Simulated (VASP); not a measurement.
# EuAs3 (C2/m) in VASP: runs at scaled volumes

Single points of EuAs3 at other volumes, in PBE.

Everything below comes from runs of VASP 6.6.1. Logs are shortened: lines on timing, memory, paths and dates and some standing lists are left out, and cuts for length are marked.

**1. The undisturbed crystal**

It takes space group C2/m (No. 12, monoclinic). Conventional cell: a = 9.393 Å, b = 7.640 Å, c = 5.763 Å, α = 90.00°, β = 112.11°, γ = 90.00°. Around Eu (site symmetry m) lie 10 As at 3.07 to 3.51 Å. Around As (site symmetry 1) lie 2 As at 2.47 to 2.48 Å. As (site symmetry m) has 3 As at 2.47 to 2.49 Å as nearest neighbours.

The cell is a database's computed one.

**2. Equation of state, PBE, collinear spin, ferromagnetic start, 22.51 Å³/atom (volume scaled by 0.94)**

Input file INCAR:

```
ALGO     = Normal         # electronic algorithm
EDIFF    = 1E-7           # SCF threshold, eV
ENCUT    = 520            # plane-wave cutoff, eV
GGA      = PE             # functional
ISIF     = 2              # what is computed and relaxed
ISMEAR   = -1             # smearing method
ISPIN    = 2              # spin polarisation
LASPH    = T              # aspherical terms in the spheres
LCHARG   = F              # write CHGCAR
LMAXMIX  = 6              # l up to which the mixer works
LORBIT   = 11             # projections on sites
LREAL    = F              # projectors in reciprocal space
LWAVE    = F              # write WAVECAR
MAGMOM   = 7 7 0 0 0 0 0 0 # initial moments
NBANDS   = 46             # bands
NELM     = 150            # most SCF steps
PREC     = Accurate       # precision mode
SIGMA    = 0.05           # smearing width, eV
```

Input file KPOINTS:

```
k-points
0
Gamma
  5 5 5
```

Input file POSCAR:

```
EuAs3
1.0
    4.6006723353     -3.7419638826      0.0000000000
    4.6006723353      3.7419638826      0.0000000000
   -2.1246090765      0.0000000000      5.2299887660
Eu As
2 6
Direct
    0.1650862600      0.1650862600      0.3314642600
    0.8349137400      0.8349137400      0.6685357400
    0.9102656500      0.3656574300      0.8012317000
    0.3656574300      0.9102656500      0.8012317000
    0.0897343500      0.6343425700      0.1987683000
    0.6343425700      0.0897343500      0.1987683000
    0.4920215200      0.4920215200      0.7796354000
    0.5079784800      0.5079784800      0.2203646000
```

Potentials or basis: VASP PAW PBE potentials, release 64 (Eu, As).

Launch:

```console
$ cat potpaw_PBE.64/Eu/POTCAR potpaw_PBE.64/As/POTCAR > POTCAR
$ mpirun -np 1 vasp_std > vasp.out
```

OUTCAR:

```text
EDIFF = 1E-7
   ENCUT = 520
   GGA = PE
   ISIF = 2
   ISMEAR = -1
   ISPIN = 2
   LASPH = T
   LORBIT = 11
   LREAL = F
   NELM = 150
   PREC = Accurate

 Found     39 irreducible k-points:

 Following reciprocal coordinates:
            Coordinates               Weight
  0.000000  0.000000  0.000000      1.000000
  0.200000  0.000000  0.000000      4.000000
  0.400000  0.000000  0.000000      4.000000
  0.200000  0.200000  0.000000      2.000000
  0.400000  0.200000  0.000000      4.000000
 -0.400000  0.200000 -0.000000      4.000000
   k-points           NKPTS =     39   k-points in BZ     NKDIM =     39   number of bands    NBANDS=     46
   number of dos      NEDOS =    301   number of ions     NIONS =      8
   total plane-waves  NPLWV =  96768
   dimension x,y,z NGX =    48 NGY =   48 NGZ =   42
   dimension x,y,z NGXF=    96 NGYF=   96 NGZF=   84
   ions per type =               2   6
   NGX,Y,Z   is equivalent  to a cutoff of  13.46, 13.46, 12.37 a.u.
   NGXF,Y,Z  is equivalent  to a cutoff of  26.91, 26.91, 24.74 a.u.
 SYSTEM =  unknown system
   PREC   = accura    normal or accurate (medium, high low for compatibility)
   ISTART =      0    job   : 0-new  1-cont  2-samecut
   ICHARG =      2    charge: 1-file 2-atom 10-const
   ISPIN  =      2    spin polarized calculation?
   LNONCOLLINEAR =      F non collinear calculations
   LSORBIT =      F    spin-orbit coupling
   LASPH  =      T    aspherical Exc in radial PAW
   ENCUT  =  520.0 eV  38.22 Ry    6.18 a.u.  11.03 11.03 10.50*2*pi/ulx,y,z
   NELM   =    150;   NELMIN=  2; NELMDL= -5     # of ELM steps
   EDIFF  = 0.1E-06   stopping-criterion for ELM
   LREAL  =      F    real-space projection
   EDIFFG = 0.1E-05   stopping-criterion for IOM
   NSW    =      0    number of steps for IOM
   IBRION =     -1    ionic relax: 0-MD 1-quasi-New 2-CG
   NFREE  =      0    steps in history (QN), initial steepest desc. (CG)
   ISIF   =      2    stress and relaxation
   ISYM   =      2    0-nonsym 1-usesym 2-fastsym
   POTIM  = 0.5000    time-step for ionic-motion
   TEBEG  =    0.0;   TEEND  =   0.0 temperature during run
   PSTRESS=    0.0 pullay stress
   NELECT =      64.0000    total number of electrons
   NUPDOWN=      -1.0000    fix difference up-down
   EMIN   =  10.00;   EMAX   =-10.00  energy-range for DOS
   EFERMI =   0.00;   METHOD = LEGACY
   ISMEAR =    -1;   SIGMA  =   0.05  broadening in eV -4-tet -1-fermi 0-gaus
   EFERMI_NEDOS =   21; number of points for ismear=-14 and -15
   IALGO  =     38    algorithm
   IMIX   =      4    mixing-type and parameters
     AMIX     =   0.40;   BMIX     =  1.00
     AMIX_MAG =   1.60;   BMIX_MAG =  1.00
  volume/ion in A,a.u.               =      22.51       151.90
  Fermi-wavevector in a.u.,A,eV,Ry     =   1.159625  2.191374 18.296167  1.344730
  Thomas-Fermi vector in A             =   2.296216
   LORBIT       =     11    0 simple, 1 ext, 2 COOP (PROOUT), +10 PAW based schemes
   GGA     = PE    functional components
   LHFCALC =     F    Hartree Fock is set to
   AEXX    =    0.0000 exact exchange contribution
[... 27 lines left out ...]

 spin component 1

 k-point     1 :       0.0000    0.0000    0.0000
  band No.  band energies     occupation
      1     -36.0694      1.00000
      2     -36.0554      1.00000
      3     -14.9603      1.00000
      4     -14.9310      1.00000
      5     -14.9122      1.00000
      6     -14.8962      1.00000
[... 271 lines left out ...]
     43       7.1643      0.00000
     44       7.5891      0.00000

 [... further k-points ...]

 spin component 2

 k-point     1 :       0.0000    0.0000    0.0000
  band No.  band energies     occupation
      1     -33.0222      1.00000
      2     -33.0036      1.00000
      3     -12.8144      1.00000
      4     -12.7641      1.00000
      5     -12.7434      1.00000
      6     -12.7393      1.00000
[... 271 lines left out ...]
     43       9.7734      0.00000
     44       9.8042      0.00000

 [... further k-points ...]

 [bands above 44 left out]

------------------------ aborting loop because EDIFF is reached ----------------------------------------

  FORCE on cell =-STRESS in cart. coord.  units (eV):
  Direction    XX          YY          ZZ          XY          YZ          ZX
  --------------------------------------------------------------------------------------
  -------------------------------------------------------------------------------------
  Total        5.0180401      6.9504549      5.5231661      0.0000000      0.0000000      1.0258325
  in kB       44.6470800     61.8403827     49.1413450      0.0000000      0.0000000      9.1271543
  external PRESSURE =      51.8762692 kB  Pullay stress =       0.0000000 kB

 VOLUME and BASIS-vectors are now :
 -----------------------------------------------------------------------------
  energy-cutoff  :      520.00
  volume of cell :      180.07
      direct lattice vectors                 reciprocal lattice vectors
     4.600672335 -3.741963883  0.000000000     0.108679768 -0.133619676  0.044149621
     4.600672335  3.741963883  0.000000000     0.108679768  0.133619676  0.044149621
    -2.124609077  0.000000000  5.229988766     0.000000000  0.000000000  0.191205000

 POSITION                                       TOTAL-FORCE (eV/Angst)
 -----------------------------------------------------------------------------------
      0.81478      0.00000      1.73355        -0.094991      0.000000      0.082995
      6.26195      0.00000      3.49643         0.094991      0.000000     -0.082995
      4.16780     -2.03790      4.19043         0.016416     -0.760863     -0.501678
      4.16780      2.03790      4.19043         0.016416      0.760863     -0.501678
      2.90894      2.03790      1.03956        -0.016416      0.760863      0.501678
      2.90894     -2.03790      1.03956        -0.016416     -0.760863      0.501678
      2.87084      0.00000      4.07748        -0.519440      0.000000     -0.691664
      4.20590      0.00000      1.15250         0.519440      0.000000      0.691664
 -----------------------------------------------------------------------------------
    total drift:                                0.000000     -0.000000     -0.000000

  FREE ENERGIE OF THE ION-ELECTRON SYSTEM (eV)
  ---------------------------------------------------
  free  energy   TOTEN  =       -55.8512819287 eV

  energy  without entropy=      -55.8227941777  energy(sigma->0) =      -55.83703805

 total charge

# of ion       s       p       d       f       tot
--------------------------------------------------
    1        2.033   5.743   0.388   6.604  14.768
    2        2.033   5.743   0.388   6.604  14.768
    3        1.251   1.503   0.044   0.000   2.798
    4        1.251   1.503   0.044   0.000   2.798
    5        1.251   1.503   0.044   0.000   2.798
    6        1.251   1.503   0.044   0.000   2.798
    7        1.266   1.446   0.065   0.000   2.776
    8        1.266   1.446   0.065   0.000   2.776
--------------------------------------------------
tot         11.601  20.390   1.083  13.207  46.281

 magnetization (x)

# of ion       s       p       d       f       tot
--------------------------------------------------
    1       -0.012  -0.111   0.082   6.565   6.523
    2       -0.012  -0.111   0.082   6.565   6.523
    3       -0.002  -0.018   0.003   0.000  -0.017
    4       -0.002  -0.018   0.003   0.000  -0.017
    5       -0.002  -0.018   0.003   0.000  -0.017
    6       -0.002  -0.018   0.003   0.000  -0.017
    7        0.001  -0.001   0.002   0.000   0.002
    8        0.001  -0.001   0.002   0.000   0.002
--------------------------------------------------
tot         -0.030  -0.297   0.180  13.130  12.983
```

OSZICAR:

```text
N       E                     dE             d eps       ncg     rms          rms(c)
DAV:   1     0.558147975531E+03    0.55815E+03   -0.22474E+04 10168   0.484E+03
[... 15 lines left out ...]
DAV:  17    -0.558512820934E+02    0.58754E-06   -0.20258E-05 12792   0.371E-02    0.307E-02
DAV:  18    -0.558512820693E+02    0.24144E-07   -0.91257E-06 12688   0.170E-02    0.161E-02
DAV:  19    -0.558512813528E+02    0.71649E-06   -0.37927E-06 10712   0.245E-02    0.923E-03
DAV:  20    -0.558512816779E+02   -0.32508E-06   -0.14275E-06  9224   0.641E-03    0.768E-03
DAV:  21    -0.558512818237E+02   -0.14582E-06   -0.49155E-07  7576   0.746E-03    0.391E-03
DAV:  22    -0.558512819322E+02   -0.10852E-06   -0.18910E-07  7216   0.484E-03    0.151E-03
DAV:  23    -0.558512819287E+02    0.34916E-08   -0.76857E-08  6896   0.373E-03
   1 F= -.55851282E+02 E0= -.55837038E+02  d E =-.284878E-01  mag=    13.7831
```

stdout:

```text
POSCAR found type information on POSCAR EuAs
 POSCAR found :  2 types and       8 ions
 scaLAPACK will be used
 LDA part: xc-table for (Slater+PW92), standard interpolation
 POSCAR, INCAR and KPOINTS ok, starting setup
 FFT: planning ... GRIDC
 FFT: planning ... GRID_SOFT
 FFT: planning ... GRID
 WAVECAR not read
 entering main loop
```

It took 19 min on 1 thread of Intel Xeon Platinum 8259CL at 2.50GHz (Skylake/Cascade Lake), shared host; peak memory 0.69 GiB.

What came out:

| Item | Value |
| --- | --- |
| Free energy | -55.8513 eV |
| Pressure | 5.2 GPa |
| Largest force | 0.912 eV/Å |
| Band gap on the k mesh | none (metal or under the smearing width) |
| Net moment | 13.78 μB per cell |
| Site moments | Eu +6.52; As -0.02, +0.00 μB |
| Valence electrons inside the program's atomic spheres | Eu 14.77; As 2.80, 2.78 |

Caveat: spin-orbit coupling is left out, which moves the levels of the heavy elements; without U or exact exchange the f levels are misplaced, which can shift volumes.

**3. Equation of state, PBE, collinear spin, ferromagnetic start, 22.99 Å³/atom (volume scaled by 0.96)**

Input file INCAR:

```
SYSTEM = EuAs3
PREC = Accurate
ENCUT = 520
EDIFF = 1E-7
ISMEAR = -1
SIGMA = 0.05
LREAL = .FALSE.
LASPH = .TRUE.
NELM = 150
ALGO = Normal
ISIF = 2
LWAVE = .FALSE.
LCHARG = .FALSE.
ISPIN = 2
MAGMOM = 7 7 0 0 0 0 0 0
LORBIT = 11
LMAXMIX = 6
GGA = PE
NBANDS = 46
```

Input file KPOINTS:

```
regular mesh
0
G
  5 5 5
  0 0 0
```

POSCAR: that of step 2 with these lines changed.

```diff
@@ -2,5 +2,5 @@
 1.0
-    4.6006723353     -3.7419638826      0.0000000000
-    4.6006723353      3.7419638826      0.0000000000
-   -2.1246090765      0.0000000000      5.2299887660
+    4.6330725038     -3.7683166091      0.0000000000
+    4.6330725038      3.7683166091      0.0000000000
+   -2.1395716052      0.0000000000      5.2668208863
 Eu As
```

Potentials or basis: VASP PAW PBE potentials, release 64 (Eu, As).

Launch:

```console
$ cat potpaw_PBE.64/Eu/POTCAR potpaw_PBE.64/As/POTCAR > POTCAR
$ mpirun -np 1 vasp_std > vasp.out
```

It took 18 min on 1 thread of Intel Xeon Platinum 8259CL at 2.50GHz (Skylake/Cascade Lake), shared host; peak memory 0.7 GiB.

Results (log left out):

* Free energy: -55.9566 eV
* Pressure: 3.6 GPa
* Largest force: 0.749 eV/Å
* Band gap on the k mesh: none (metal or under the smearing width)
* Net moment: 13.79 μB per cell
* Site moments: Eu +6.53; As -0.02, +0.00 μB
* Valence electrons inside the program's atomic spheres: Eu 14.76; As 2.79, 2.76

Caveat: spin-orbit coupling is left out, which moves the levels of the heavy elements; without U or exact exchange the f levels are misplaced, which can shift volumes.

**4. Equation of state, PBE, collinear spin, ferromagnetic start, 23.47 Å³/atom (volume scaled by 0.98)**

Input file INCAR:

```
PREC     = Accurate       # precision mode
ENCUT    = 520            # plane-wave cutoff, eV
EDIFF    = 1E-7           # SCF threshold, eV
ISMEAR   = -1             # smearing method
SIGMA    = 0.05           # smearing width, eV
LREAL    = False          # projectors in reciprocal space
LASPH    = True           # aspherical terms in the spheres
NELM     = 120            # most SCF steps
ALGO     = Normal         # electronic algorithm
ISIF     = 2              # what is computed and relaxed
LWAVE    = False          # write WAVECAR
LCHARG   = False          # write CHGCAR
ISPIN    = 2              # spin polarisation
MAGMOM   = 7 7 0 0 0 0 0 0 # initial moments
LORBIT   = 11             # projections on sites
LMAXMIX  = 6              # l up to which the mixer works
GGA      = PE             # functional
NBANDS   = 46             # bands
```

Input file KPOINTS:

```
Automatic mesh
0
Gamma
  5 5 5
```

POSCAR: that of step 3 with these lines changed.

```diff
@@ -2,5 +2,5 @@
 1.0
-    4.6330725038     -3.7683166091      0.0000000000
-    4.6330725038      3.7683166091      0.0000000000
-   -2.1395716052      0.0000000000      5.2668208863
+    4.6650257377     -3.7943058208      0.0000000000
+    4.6650257377      3.7943058208      0.0000000000
+   -2.1543277377      0.0000000000      5.3031449368
 Eu As
```

Launch:

```console
$ cat potpaw_PBE.64/Eu/POTCAR potpaw_PBE.64/As/POTCAR > POTCAR
$ mpirun -np 1 vasp_std > vasp.out
```

Wall time 20 min (1 thread of Intel Xeon Platinum 8259CL at 2.50GHz (Skylake/Cascade Lake), shared host); peak memory 0.74 GiB.

The run converged. Its results:

```yaml
Free_energy: -56.0250 eV
Pressure: 2.1 GPa
Largest_force: 0.598 eV/Å
Band_gap_on_the_k_mesh: none (metal or under the smearing width)
Net_moment: 13.79 μB per cell
Site_moments: Eu +6.53; As -0.02, +0.00 μB
Valence_electrons_inside_the_program's_atomic_spheres: Eu 14.75; As 2.77, 2.75
```

Caveat: spin-orbit coupling is left out, which moves the levels of the heavy elements; without U or exact exchange the f levels are misplaced, which can shift volumes.
